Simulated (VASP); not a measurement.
# Band-edge properties of Rb2O, part 9 of 10

Aim: the gap of Rb2O, the masses at its band edges and their response to strain. The start is a computed cell from the Materials Project.

VASP 6.6.1, plane waves and PAW; the level of theory is named at each step.

So far, least gap on mesh and path (eV): step 3 (bands on a dense mesh) 0.357; step 12 (k-mesh 8×8×8, points per path segment 16, strain hydrostatic …) 0.346; step 16 (k-mesh 8×8×8, points per path segment 16, strain along x 0.5 %) 0.353; step 18 (k-mesh 8×8×8, points per path segment 16, strain along y -0.5 %) 0.354; step 20 (k-mesh 8×8×8, points per path segment 16, strain along y 0.5 %) 0.355.

## (21) Strained cell, atoms relaxed

Level of this step: LDA; plane waves and PAW (Rb_sv, O) (VASP).

The input, INCAR:

```
SYSTEM = Rb2O
PREC = Accurate
ENCUT = 520
EDIFF = 1E-06
NELM = 100
ISMEAR = 0
SIGMA = 0.02
LREAL = .FALSE.
ALGO = Normal
GGA = CA
NBANDS = 18
LORBIT = 11
LWAVE = .FALSE.
LCHARG = .FALSE.
KPAR = 4
IBRION = 2
NSW = 30
ISIF = 2
EDIFFG = -0.003
```

The input, POSCAR:

```
Rb2O
1.0
    2.1624879810      1.2485130180      5.9092930600
   -2.1624879810      1.2485130180      5.9092930600
    0.0000000000     -2.4970260360      5.9092930600
Rb O
2 1
Direct
    0.2671446482      0.2671446482      0.2671446482
    0.7328553518      0.7328553518      0.7328553518
    0.0000000000      0.0000000000      0.0000000000
```

The input, KPOINTS:

```
Automatic mesh
0
Gamma
8 8 8
0 0 0
```

Potentials, in the order of the species: Rb_sv and O (LDA family, release 64).

The run is started by

```
$ mpirun -np 4 vasp_std
```

The program printed:

```text
[... set-up lines as in an earlier step ...]
 entering main loop
       N       E                     dE             d eps       ncg     rms          rms(c)
DAV:   1     0.132248286426E+03    0.13225E+03   -0.10839E+04  2340   0.115E+03
DAV:   2    -0.723132816202E+01   -0.13948E+03   -0.13480E+03  3174   0.232E+02
DAV:   3    -0.164124653571E+02   -0.91811E+01   -0.91637E+01  3292   0.595E+01
DAV:   4    -0.165645442933E+02   -0.15208E+00   -0.15199E+00  3424   0.654E+00
[...]
DAV:  15    -0.108295671615E+02    0.61926E-04   -0.47599E-04  2538   0.685E-02    0.268E-03
DAV:  16    -0.108295682007E+02   -0.10392E-05   -0.11228E-05  2770   0.159E-02    0.327E-03
DAV:  17    -0.108295681338E+02    0.66889E-07   -0.64878E-07  1594   0.392E-03
   1 F= -.10829568E+02 E0= -.10829568E+02  d E =-.108296E+02
[...]
2 F= -.10829601E+02 E0= -.10829601E+02  d E =-.328545E-04
[...]
3 F= -.10829667E+02 E0= -.10829667E+02  d E =-.985900E-04
[...]
4 F= -.10829651E+02 E0= -.10829651E+02  d E =-.829431E-04
[...]
5 F= -.10829684E+02 E0= -.10829684E+02  d E =-.116015E-03
[...]
reached required accuracy - stopping structural energy minimisation
```

Run time: 59 s. Hardware: 4 MPI ranks of Intel Xeon 6975P-C (Granite Rapids), shared host; peak memory 1.3 GiB.

From OUTCAR (step 21):

```text
  Total       -1.1884014     -1.1884014     -0.4712282      0.0000000      0.0000000      0.0000000
  in kB      -19.8902465    -19.8902465     -7.8869354      0.0000000      0.0000000      0.0000000
  external PRESSURE =     -15.8891428 kB  Pullay stress =       0.0000000 kB

 POSITION                                       TOTAL-FORCE (eV/Angst)
 -----------------------------------------------------------------------------------
      0.00000      0.00000      4.72986         0.000000     -0.000000      0.000140
      0.00000      0.00000     12.99802         0.000000      0.000000     -0.000140
      0.00000      0.00000      0.00000         0.000000      0.000000      0.000000
 -----------------------------------------------------------------------------------
    total drift:                                0.000000      0.000000     -0.000000

  FREE ENERGIE OF THE ION-ELECTRON SYSTEM (eV)
  ---------------------------------------------------
  free  energy   TOTEN  =       -10.8296841488 eV

  energy  without entropy=      -10.8296841488  energy(sigma->0) =      -10.82968415

[... 2 parts as in an earlier step ...]

[... 2 further parts left out ...]
[key lines of the parts left out:]
E-fermi :   0.1156
```

## (22) Bands of the strained cell

Edit INCAR of step 21 so:

```diff
@@ -10,3 +10,3 @@
 GGA = CA
-NBANDS = 18
+NBANDS = 25
 LORBIT = 11
@@ -15,5 +15,2 @@
 KPAR = 4
-IBRION = 2
-NSW = 30
 ISIF = 2
-EDIFFG = -0.003
```

The input, POSCAR:

```
Rb2O
1.0
    2.1624879810      1.2485130180      5.9092930600
   -2.1624879810      1.2485130180      5.9092930600
    0.0000000000     -2.4970260360      5.9092930600
Rb O
2 1
Direct
    0.2668034634      0.2668034634      0.2668034634
    0.7331965366      0.7331965366      0.7331965366
    0.0000000000      0.0000000000      0.0000000000
```

KPOINTS is that of step 21.

The input, KPOINTS_OPT:

```
Line mode
16
Line-mode
Reciprocal
  0.00000000   0.00000000   0.00000000 GAMMA
  0.50000000   0.00000000   0.00000000 L

  0.50000000   0.00000000   0.00000000 L
  0.50000000   0.19642604  -0.19642604 B1

  0.80357396   0.50000000   0.19642604 B
  0.50000000   0.50000000   0.50000000 Z

  0.50000000   0.50000000   0.50000000 Z
  0.00000000   0.00000000   0.00000000 GAMMA

  0.00000000   0.00000000   0.00000000 GAMMA
  0.34821302   0.00000000  -0.34821302 X

  0.65178698   0.34821302   0.00000000 Q
  0.50000000   0.50000000   0.00000000 F

  0.50000000   0.50000000   0.00000000 F
  0.65178698   0.65178698   0.19642604 P1

  0.65178698   0.65178698   0.19642604 P1
  0.50000000   0.50000000   0.50000000 Z

  0.50000000   0.00000000   0.00000000 L
  0.80357396   0.34821302   0.34821302 P
```

The run is started by

```
$ mpirun -np 4 vasp_std
```

The program printed:

```text
[... set-up lines as in an earlier step ...]
 entering main loop
       N       E                     dE             d eps       ncg     rms          rms(c)
DAV:   1     0.116729712978E+03    0.11673E+03   -0.10384E+04  3250   0.832E+02
DAV:   2    -0.940326485337E+01   -0.12613E+03   -0.12025E+03  4542   0.186E+02
DAV:   3    -0.164475294292E+02   -0.70443E+01   -0.70097E+01  4574   0.403E+01
DAV:   4    -0.165564693806E+02   -0.10894E+00   -0.10887E+00  4487   0.396E+00
[...]
DAV:  15    -0.108296834147E+02    0.58848E-04   -0.27563E-04  3983   0.447E-02    0.596E-03
DAV:  16    -0.108296845440E+02   -0.11294E-05   -0.78441E-06  3696   0.117E-02    0.532E-03
DAV:  17    -0.108296840128E+02    0.53120E-06   -0.13757E-06  2215   0.301E-03
   1 F= -.10829684E+02 E0= -.10829684E+02  d E =-.298085E-26
 Start KPOINTS_OPT (optional k-point list driver)
k-point batch [1-65\144]
       N       E                     dE             ncg
DAV:   1    -0.913721024376E+04   -0.36350E+05     3250
DAV:   2    -0.163564920633E+05   -0.72193E+04     4313
DAV:   3    -0.168672977408E+05   -0.51081E+03     4751
DAV:   4    -0.168808382266E+05   -0.13540E+02     4417
DAV:   5    -0.168810519405E+05   -0.21371E+00     4489
DAV:   6    -0.168810555202E+05   -0.35797E-02     4408
DAV:   7    -0.168810555689E+05   -0.48719E-04     3920
DAV:   8    -0.168810555692E+05   -0.31006E-06     2647
[...]
k-point batch [131-144\144]
       N       E                     dE             ncg
DAV:   1     0.310510136768E+05   -0.11861E+05      700
DAV:   2     0.295184903717E+05   -0.15325E+04      913
DAV:   3     0.294073201576E+05   -0.11117E+03     1004
DAV:   4     0.294046103791E+05   -0.27098E+01      976
DAV:   5     0.294045514830E+05   -0.58896E-01     1006
DAV:   6     0.294045511550E+05   -0.32796E-03     1056
DAV:   7     0.294045511525E+05   -0.25803E-05      846
DAV:   8     0.294045511524E+05   -0.31778E-07      680
```

Wall time 78 s (4 MPI ranks); peak memory 1.5 GiB; 4.7 min of CPU time.

OUTCAR, selected parts (step 22):

```text
  Total       -1.1754524     -1.1754524     -0.4574745      0.0000000     -0.0000000      0.0000000
  in kB      -19.6735206    -19.6735206     -7.6567398      0.0000000     -0.0000000      0.0000000
  external PRESSURE =     -15.6679270 kB  Pullay stress =       0.0000000 kB

 POSITION                                       TOTAL-FORCE (eV/Angst)
 -----------------------------------------------------------------------------------
      0.00000      0.00000      4.72986         0.000000     -0.000000      0.000592
      0.00000      0.00000     12.99802         0.000000     -0.000000     -0.000592
      0.00000      0.00000      0.00000         0.000000      0.000000      0.000000
 -----------------------------------------------------------------------------------
    total drift:                               -0.000000      0.000000     -0.000000

  FREE ENERGIE OF THE ION-ELECTRON SYSTEM (eV)
  ---------------------------------------------------
  free  energy   TOTEN  =       -10.8296840128 eV

  energy  without entropy=      -10.8296840128  energy(sigma->0) =      -10.82968401

[... 2 parts as in an earlier step ...]

[... 1 further part left out ...]
[key lines of the parts left out:]
E-fermi :   0.1780
```

The run ends at a pressure of -1.57 GPa, with forces up to 5.9e-4 eV/Å.

## (23) Strained cell, atoms relaxed

Edit INCAR of step 22 so:

```diff
@@ -10,3 +10,3 @@
 GGA = CA
-NBANDS = 25
+NBANDS = 18
 LORBIT = 11
@@ -15,2 +15,5 @@
 KPAR = 4
+IBRION = 2
+NSW = 30
 ISIF = 2
+EDIFFG = -0.003
```

The input, POSCAR:

```
Rb2O
1.0
    2.1624879810      1.2485130180      5.9686829400
   -2.1624879810      1.2485130180      5.9686829400
    0.0000000000     -2.4970260360      5.9686829400
Rb O
2 1
Direct
    0.2671446482      0.2671446482      0.2671446482
    0.7328553518      0.7328553518      0.7328553518
    0.0000000000      0.0000000000      0.0000000000
```

KPOINTS is that of step 22.

The run is started by

```
$ mpirun -np 4 vasp_std
```

The program printed:

```text
[... set-up lines as in an earlier step ...]
 entering main loop
       N       E                     dE             d eps       ncg     rms          rms(c)
DAV:   1     0.134294927933E+03    0.13429E+03   -0.10860E+04  2340   0.115E+03
DAV:   2    -0.724732546272E+01   -0.14154E+03   -0.13665E+03  3256   0.232E+02
DAV:   3    -0.164033999553E+02   -0.91561E+01   -0.91385E+01  3236   0.596E+01
DAV:   4    -0.165794249343E+02   -0.17602E+00   -0.17593E+00  3446   0.685E+00
[...]
DAV:  15    -0.108252284017E+02    0.64215E-04   -0.47877E-04  2538   0.683E-02    0.232E-03
DAV:  16    -0.108252295694E+02   -0.11678E-05   -0.11863E-05  2828   0.159E-02    0.372E-03
DAV:  17    -0.108252294733E+02    0.96147E-07   -0.59634E-07  1612   0.364E-03
   1 F= -.10825229E+02 E0= -.10825229E+02  d E =-.108252E+02
[...]
2 F= -.10825258E+02 E0= -.10825258E+02  d E =-.282123E-04
[...]
3 F= -.10825315E+02 E0= -.10825315E+02  d E =-.852615E-04
[...]
4 F= -.10825305E+02 E0= -.10825305E+02  d E =-.752883E-04
[...]
5 F= -.10825331E+02 E0= -.10825331E+02  d E =-.101309E-03
[...]
reached required accuracy - stopping structural energy minimisation
```

Elapsed: 66 s, on 4 MPI ranks; peak memory 1.3 GiB; 3.9 min of CPU time.

Parts of OUTCAR (step 23):

```text
  Total       -1.1900733     -1.1900733     -0.4462755      0.0000000     -0.0000000      0.0000000
  in kB      -19.7200384    -19.7200384     -7.3949815      0.0000000     -0.0000000      0.0000000
  external PRESSURE =     -15.6116861 kB  Pullay stress =       0.0000000 kB

 POSITION                                       TOTAL-FORCE (eV/Angst)
 -----------------------------------------------------------------------------------
      0.00000      0.00000      4.78918        -0.000000      0.000000     -0.000211
      0.00000      0.00000     13.11687        -0.000000     -0.000000      0.000211
      0.00000      0.00000      0.00000         0.000000      0.000000     -0.000000
 -----------------------------------------------------------------------------------
    total drift:                                0.000000     -0.000000     -0.000000

  FREE ENERGIE OF THE ION-ELECTRON SYSTEM (eV)
  ---------------------------------------------------
  free  energy   TOTEN  =       -10.8253307821 eV

  energy  without entropy=      -10.8253307821  energy(sigma->0) =      -10.82533078

[... 2 parts as in an earlier step ...]

[... 2 further parts left out ...]
[key lines of the parts left out:]
E-fermi :   0.1985
```

## (24) Bands of the strained cell

Edit INCAR of step 23 so:

```diff
@@ -10,3 +10,3 @@
 GGA = CA
-NBANDS = 18
+NBANDS = 25
 LORBIT = 11
@@ -15,5 +15,2 @@
 KPAR = 4
-IBRION = 2
-NSW = 30
 ISIF = 2
-EDIFFG = -0.003
```

The input, POSCAR:

```
Rb2O
1.0
    2.1624879810      1.2485130180      5.9686829400
   -2.1624879810      1.2485130180      5.9686829400
    0.0000000000     -2.4970260360      5.9686829400
Rb O
2 1
Direct
    0.2674615743      0.2674615743      0.2674615743
    0.7325384257      0.7325384257      0.7325384257
    0.0000000000      0.0000000000      0.0000000000
```

KPOINTS is that of step 23.

The input, KPOINTS_OPT:

```
Line mode
16
Line-mode
Reciprocal
  0.00000000   0.00000000   0.00000000 GAMMA
  0.50000000   0.00000000   0.00000000 L

  0.50000000   0.00000000   0.00000000 L
  0.50000000   0.19583676  -0.19583676 B1

  0.80416324   0.50000000   0.19583676 B
  0.50000000   0.50000000   0.50000000 Z

  0.50000000   0.50000000   0.50000000 Z
  0.00000000   0.00000000   0.00000000 GAMMA

  0.00000000   0.00000000   0.00000000 GAMMA
  0.34791838   0.00000000  -0.34791838 X

  0.65208162   0.34791838   0.00000000 Q
  0.50000000   0.50000000   0.00000000 F

  0.50000000   0.50000000   0.00000000 F
  0.65208162   0.65208162   0.19583676 P1

  0.65208162   0.65208162   0.19583676 P1
  0.50000000   0.50000000   0.50000000 Z

  0.50000000   0.00000000   0.00000000 L
  0.80416324   0.34791838   0.34791838 P
```

The run is started by

```
$ mpirun -np 4 vasp_std
```

The program printed:

```text
[... set-up lines as in an earlier step ...]
 entering main loop
       N       E                     dE             d eps       ncg     rms          rms(c)
DAV:   1     0.116397825706E+03    0.11640E+03   -0.10291E+04  3250   0.827E+02
DAV:   2    -0.952994455795E+01   -0.12593E+03   -0.12089E+03  4576   0.186E+02
DAV:   3    -0.164770728391E+02   -0.69471E+01   -0.69141E+01  4450   0.400E+01
DAV:   4    -0.165893764018E+02   -0.11230E+00   -0.11223E+00  4617   0.406E+00
[...]
DAV:  15    -0.108253300249E+02    0.72161E-04   -0.33737E-04  3995   0.490E-02    0.665E-03
DAV:  16    -0.108253313593E+02   -0.13345E-05   -0.96912E-06  3659   0.127E-02    0.575E-03
DAV:  17    -0.108253308141E+02    0.54528E-06   -0.11368E-06  2246   0.290E-03
   1 F= -.10825331E+02 E0= -.10825331E+02  d E =-.111014E-14
 Start KPOINTS_OPT (optional k-point list driver)
k-point batch [1-65\144]
       N       E                     dE             ncg
DAV:   1    -0.916235160938E+04   -0.37120E+05     3250
DAV:   2    -0.164140475897E+05   -0.72517E+04     4327
DAV:   3    -0.169062732424E+05   -0.49223E+03     4758
DAV:   4    -0.169163051925E+05   -0.10032E+02     4343
DAV:   5    -0.169164531160E+05   -0.14792E+00     4474
DAV:   6    -0.169164549246E+05   -0.18087E-02     4450
DAV:   7    -0.169164549480E+05   -0.23322E-04     3902
DAV:   8    -0.169164549482E+05   -0.24444E-06     2585
[...]
k-point batch [131-144\144]
       N       E                     dE             ncg
DAV:   1     0.304612237614E+05   -0.11278E+05      700
DAV:   2     0.288883068618E+05   -0.15729E+04      944
DAV:   3     0.287686324506E+05   -0.11967E+03     1011
DAV:   4     0.287658737753E+05   -0.27587E+01     1008
DAV:   5     0.287658475122E+05   -0.26263E-01      958
DAV:   6     0.287658468082E+05   -0.70398E-03     1104
DAV:   7     0.287658468062E+05   -0.20232E-05      863
DAV:   8     0.287658468061E+05   -0.47006E-07      672
```

Run time: 88 s. Hardware: 4 MPI ranks; peak memory 1.5 GiB; 5.3 min of CPU time.

From OUTCAR (step 24):

```text
  Total       -1.1828442     -1.1828442     -0.4344684      0.0000000      0.0000000      0.0000000
  in kB      -19.6002485    -19.6002485     -7.1993322      0.0000000      0.0000000      0.0000000
  external PRESSURE =     -15.4666097 kB  Pullay stress =       0.0000000 kB

 POSITION                                       TOTAL-FORCE (eV/Angst)
 -----------------------------------------------------------------------------------
      0.00000      0.00000      4.78918         0.000000     -0.000000      0.000663
      0.00000      0.00000     13.11687         0.000000      0.000000     -0.000663
      0.00000      0.00000      0.00000         0.000000      0.000000      0.000000
 -----------------------------------------------------------------------------------
    total drift:                                0.000000      0.000000     -0.000000

  FREE ENERGIE OF THE ION-ELECTRON SYSTEM (eV)
  ---------------------------------------------------
  free  energy   TOTEN  =       -10.8253308141 eV

  energy  without entropy=      -10.8253308141  energy(sigma->0) =      -10.82533081

[... 2 parts as in an earlier step ...]

[... 1 further part left out ...]
[key lines of the parts left out:]
E-fermi :   0.1099
```

The run ends at a pressure of -1.55 GPa, with forces up to 6.6e-4 eV/Å.

## (25) Deformation of the gap

This step: gap under strain, LDA; plane waves and PAW (VASP 6.6.1).

The slopes are differences of the gaps above.

Derived from the runs above.

Linear strain along the axis, or along all three; slopes differ where strain splits an edge or moves it to another point. Gap under strain:

| strain | gap at -0.5 % (eV) | gap unstrained (eV) | gap at +0.5 % (eV) | slope under compression (eV per unit strain) | slope under tension (eV per unit strain) |
| --- | --- | --- | --- | --- | --- |
| hydrostatic | 0.3695 | 0.3565 | 0.3459 | -2.6 | -2.12 |
| along x | 0.3555 | 0.3565 | 0.3531 | 0.2 | -0.68 |
| along y | 0.354 | 0.3565 | 0.3547 | 0.5 | -0.36 |
| along z | 0.3673 | 0.3565 | 0.3459 | -2.16 | -2.12 |

[end of part 9 of 10]

[Lines on the potential files, build, host, timing and source positions are cut from VASP's logs without a mark.]

[Logs are printed without paths, hosts, clocks, repeated set-up lines and the standing remarks that a program may print on its own settings, such as how far it seeks lower states.]

[Hosts, paths, dates, database ids (printed as entryN), source tags and the programs' standing remarks are cut or masked in the printed files.]

[In band tables of VASP the shares of atoms and orbitals are scaled to a sum of 1 inside the atoms' spheres.]
